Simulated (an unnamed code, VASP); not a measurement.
# Cross-check of SnSb (Stistaite) between VASP and the unnamed code, part 2 of 2

Wanted: the spread between two codes on one cell, functional and k mesh. The cell is taken from a series of runs on this material, whose earlier steps may have relaxed, scaled, displaced or heated it; both programs get it as it stands.

VASP 6.6.1 and the unnamed code.

So far: The starting structure; VASP: zone-centre phonons, LDA.

### Step 3. The unnamed code: zone-centre phonons, LDA

Level of this step: the unnamed code beside VASP: Kohn-Sham DFT, plane waves, LDA (unnamed code).

The unnamed code runs on its PAW soft_1 files.

The same cell, functional (in two slightly different forms), mesh and smearing now go to the unnamed code, which takes its cutoff from its data sets.

Input file input.yaml:

```yaml
crystal:
  lattice:
    - [2.1349730181, 1.2326272467, 3.4866896345]
    - [-2.1349730181, 1.2326272467, 3.4866896345]
    - [0.0, -2.4652544934, 3.4866896345]
  atoms:
    - { symbol: Sn, position: [0.0, 0.0, 0.0] }
    - { symbol: Sb, position: [0.5, 0.5, 0.5] }
kpoints:
  mp_grid: { grid: [12, 12, 12] }
hamiltonian:
  xc: lda
  pseudopotentials: { kind: paw, paw: { folder: soft_1 }, xc_functional: pbe }
scf:
  occupations: { method: methfessel_paxton, width: 0.2 }
output:
  eigenvalues: true
phonons:
  method: dfpt
```

The run is started by

```console
$ dft run input.yaml --threads 4 --pin off --max-ram 16384MiB --backend cpu --events-out ev --progress --plain --runs-dir out
```

Numbers of over 12 decimals in the logs are rounded to 6 here.

Log:

```text
Engine: dft, aarch64-unknown-linux-gnu
Pseudopotentials: kind: paw
Pseudopotential: Sn, paw, valence charge 14, recommended cutoff 420 eV (normal), soft_1/Sn.paw
Pseudopotential: Sb, paw, valence charge 15, recommended cutoff 420 eV (normal), soft_1/Sb.paw
Functional definition: SPW92
  exchange = slater_x
  correlation = pw_c
Crystal: 2 atoms, lattice volume = 55.054 Å³
Basis set: ecut = 420 eV, 1067 PW (Γ), exchange–correlation on 60×60×60 points (8 copies of the dense FFT grid, shifted against one another)
Bands: 19, of which v1, the nominal top of the filled ones, is band 15 counted from 1 (14 counted from 0)
Symmetry: 12 space group operations
k-points: 476 of 1728 (irreducible under 2 space group operations, time reversal used)
Non-local potential: Sn, projectors of the file, l = 0: 2, l = 1: 2, l = 2: 2, l = 3: 1
Non-local potential: Sb, projectors of the file, l = 0: 2, l = 1: 2, l = 2: 2, l = 3: 1
PAW form: soft (Blöchl's): semilocal exchange-correlation on the pseudo side does not see the compensation charge
PAW frozen core: Sn, regenerated for the run's functional, and the local potential with it (the file was generated under x = pbe(κ = 0.804, μ = 0.219515), c = pbe(β = 0.066725))
PAW frozen core: Sb, regenerated for the run's functional, and the local potential with it (the file was generated under x = pbe(κ = 0.804, μ = 0.219515), c = pbe(β = 0.066725))
PAW one-centre angular grid: Sn, 590 points (default); XC on 64 Gauss nodes
PAW one-centre angular grid: Sb, 590 points (default); XC on 64 Gauss nodes
Initial density: superposition of atomic densities (chi_scale 0.1, normalization cell, long waves kept (reshape's long-wave potential 0.00 eV rms))
Initial wavefunctions: pseudopotential atomic-orbital guess
Functional: x = slater, c = lda
SCF iter   1: F=—  HF=-12215.549424 eV  |F-HF|=—  |Δ(HF+E_count)|=         —  Δρ=1.39e-2  dr2=9.23e-2  ethr=3.10e-3  ⟨swp⟩=5.9  Hψ=48841  notcnv=0
preconditioner: auto → Kerker (q_TF=auto, 2.452 Å⁻¹)  [metal: Δε(μ)=0.042 eV  Ē_g=17.617 eV  σ=0.200 eV  W_gap=0.17  n_scr=14 (ndim 8)  ℏωp=21.8 eV  f_vac=0.000  D(μ)=0.99/eV (n_scr^D=8)]
SCF iter   2: F=—  HF=-12215.531047 eV  |F-HF|=—  |Δ(HF+E_count)|=   1.84e-2  S|Δr|=    0.00e0  Δρ=8.70e-3  dr2=3.62e-2  ethr=3.18e-4  ⟨swp⟩=1.7  Hψ=15771  notcnv=0
SCF iter   3: F=—  HF=-12215.527516 eV  |F-HF|=—  |Δ(HF+E_count)|=   3.53e-3  S|Δr|=    0.00e0  Δρ=2.11e-3  dr2=2.85e-3  ethr=1.25e-4  ⟨swp⟩=2.0  Hψ=15025  notcnv=0
SCF iter   4: F=—  HF=-12215.527423 eV  |F-HF|=—  |Δ(HF+E_count)|=   9.27e-5  S|Δr|=    0.00e0  Δρ=4.66e-4  dr2=2.01e-4  ethr=9.83e-6  ⟨swp⟩=1.0  Hψ=9050  notcnv=0
SCF iter   5: F=—  HF=-12215.527433 eV  |F-HF|=—  |Δ(HF+E_count)|=   9.54e-6  S|Δr|=    0.00e0  Δρ=1.32e-4  dr2=1.16e-5  ethr=6.94e-7  ⟨swp⟩=2.9  Hψ=13561  notcnv=0
SCF iter   6: F=—  HF=-12215.527431 eV  |F-HF|=—  |Δ(HF+E_count)|=   1.28e-6  S|Δr|=    0.00e0  Δρ=2.86e-5  dr2=4.57e-7  ethr=4.00e-8  ⟨swp⟩=2.0  Hψ=15935  notcnv=0
SCF iter   7: F=—  HF=-12215.527430 eV  |F-HF|=—  |Δ(HF+E_count)|=   1.05e-6  S|Δr|=    0.00e0  Δρ=3.41e-6  dr2=3.52e-9  ethr=1.58e-9  ⟨swp⟩=2.0  Hψ=13596  notcnv=0
SCF iter   8: F=—  HF=-12215.527430 eV  |F-HF|=—  |Δ(HF+E_count)|=  3.82e-11  S|Δr|=    0.00e0  Δρ=6.44e-7  dr2=2.08e-10  ethr=1.22e-11  ⟨swp⟩=2.4  Hψ=15885  notcnv=0
SCF iter   9: F=-12215.527430 eV  HF=-12215.527430 eV  |F-HF|=1.82e-12  |Δ(HF+E_count)|=  4.91e-11  S|Δr|=    0.00e0  Δρ=1.23e-7  dr2=6.85e-12  ethr=1.00e-12  ⟨swp⟩=5.2  Hψ=48713  notcnv=0
SCF 1 converged in 9 iterations: F = -12215.527430 eV  dr2 = 6.85e-12
  greatest PAW one-centre occupation: 0.996 electrons in one spin orbital (limit 2), on the Sb atom at site 1 (counted from 0), in its partial waves of l = 2
DFPT response loops at Γ: preconditioner auto → Kerker (q_TF=auto, 2.452 Å⁻¹) (partly filled bands, converged f_vac=0.000); β = 1.00, the filter's whole step (`scf.mixing.beta` (0.50) is not read by the response loops under this deck's `scf.mixing.preconditioner`; to damp them name `kerker` or `kerker_dos`, under which they read `scf.mixing.beta`, and type it under 1.00, their step now; both keys bind the ground state too); Broyden in place of MSR1
SCF converged after 9 iterations
Stability not checked: this state was not tested for a lower state beside it, because cold or Methfessel-Paxton smearing, or corrected tetrahedra, fill the levels in a way that the test cannot read (fill_not_monotonic; see scf.lower_state_search)
Free energy (F): -12215.527430 eV
Harris-Foulkes:  -12215.527430 eV  (|F-HF|=1.82e-12)
Internal energy: -12215.526508 eV  (E = F + TS)
E sigma→0 (E₀):  -12215.527200 eV
Entropy (-TS):   -0.000922 eV (-0.461 meV/atom)
Fermi energy:    10.594581 eV
--- Per-component energies (eV) ---
  E_band       = -238.646893
  E_kinetic    = 334.241711
  E_local      = -2547.128028  (includes V_loc(G=0)·N_el)
  E_nonlocal   = 543.844601
  E_hartree    = 1144.789959
  E_xc         = -224.403298
  E_vxc        = -173.476346  (∫ρ·V_xc dr)
  E_paw        = -8620.831998  (= ΣΔE_a)
  E_vpaw       = -685.709087  (= ΣTr[D̂ρ^β])
  E_aug_tail   = 0.000393  (compensation charges beyond the density's cutoff)
  E_ewald      = -2847.023549
  E_core_change = 0.983702  (= ΣΔE_core)
  E_smearing   = -0.000922  (= −TS)
  E_closure    = 0.000000  (closes the sum)
  Σ components = -12215.527430   (vs F -12215.527430, Δ=0.00e0)
--- Band table (eV; the first three rows and the last of 476) ---
  k-point 0: bands = [... 11 lower, 8.2889, 9.7409, 9.7420, 9.7420, 15.2317, 15.2317, 15.2320, 16.0980]
  k-point 1: bands = [... 11 lower, 7.5592, 9.7521, 9.7530, 10.2915, 14.8161, 14.8163, 14.9162, 15.9285]
  k-point 2: bands = [... 11 lower, 6.3331, 9.7943, 9.7951, 10.9661, 13.9795, 13.9795, 14.2616, 15.9714]
  k-point 475: bands = [... 11 lower, 2.2376, 10.4031, 10.4031, 11.4599, 11.4599, 11.8525, 12.2607, 20.1748]
--- Phonons (Γ-DFPT): 4 representative perturbations + reference, on 476 of 1728 k-points (Σ response iterations 12) ---
  k mesh reduced under 2 symmetry operations, with k and −k counted as one. Each operation leaves every solved perturbation unchanged. A smaller set is not used because it would not reduce the number of displacements times k-points to solve
  ASR residual: 5.079e-5 → 0.000e0 eV/Å²; symmetrization residual: 4.323e-5 eV/Å²
  ASR residual per site (eV/Å²): 5.08e-5 2.16e-5
  Γ frequencies (cm⁻¹): 0.00 0.00 0.00 81.09 81.12 81.12
  non-analytic LO–TO correction: not included (Born effective charges unavailable; polar crystals: no LO–TO splitting at Γ)
```

It took 48 s on 4 threads of Arm Neoverse V2, shared host; peak memory 1.5 GiB.

### Step 4. Differences

Known differences besides the potentials themselves: the two LDA forms differ slightly; the data sets hold 29 valence electrons in the unnamed code (on its PAW soft_1 files) and 19 in VASP; the cutoff is 420 eV in the unnamed code and 500 eV in VASP; VASP's log shows a relativistic correction to its local exchange, the unnamed code's none. Total energies have different zeros and are not compared.

Both answers:

| quantity | unnamed code | VASP | difference |
| --- | --- | --- | --- |
| optical mode 1 to 3 (cm⁻¹) | 81.1 | 82.9 | -2.21 % |

Modes are paired by rising frequency, not by their patterns, so a pair may set unlike modes beside each other; they are those without the splitting of longitudinal modes.

### Step 5. Results

```json
{
 "r.m.s. difference of the optical zone-centre modes, each program's sorted by frequency (zone-centre phonons, LDA)": "1.8 cm⁻¹",
 "difference in optical mode 1 to 3 (zone-centre phonons, LDA)": "-2.2 %"
}
```

The r.m.s. difference of the optical zone-centre modes, each program's sorted by frequency is 1.8 cm⁻¹ (zone-centre phonons, LDA). The data sets hold unlike numbers of valence electrons (29 in the unnamed code and 19 in VASP), so part of the differences may come from the potentials. Among the rows given in per cent, the largest difference of the zone-centre phonons, LDA pair is in optical mode 1 to 3, -2.2 %. How closely two codes agree says nothing of how well the functional describes the real material.

[Lines on the potential files, build, host, timing and source positions are cut from VASP's logs without a mark.]

[Logs are printed without paths, hosts, clocks, repeated set-up lines and the standing remarks that a program may print on its own settings, such as how far it seeks lower states.]

[Hosts, paths, dates, database ids (printed as entryN), source tags and the programs' standing remarks are cut or masked in the printed files.]

[VASP runs that did not converge can be left out without a line of their own.]
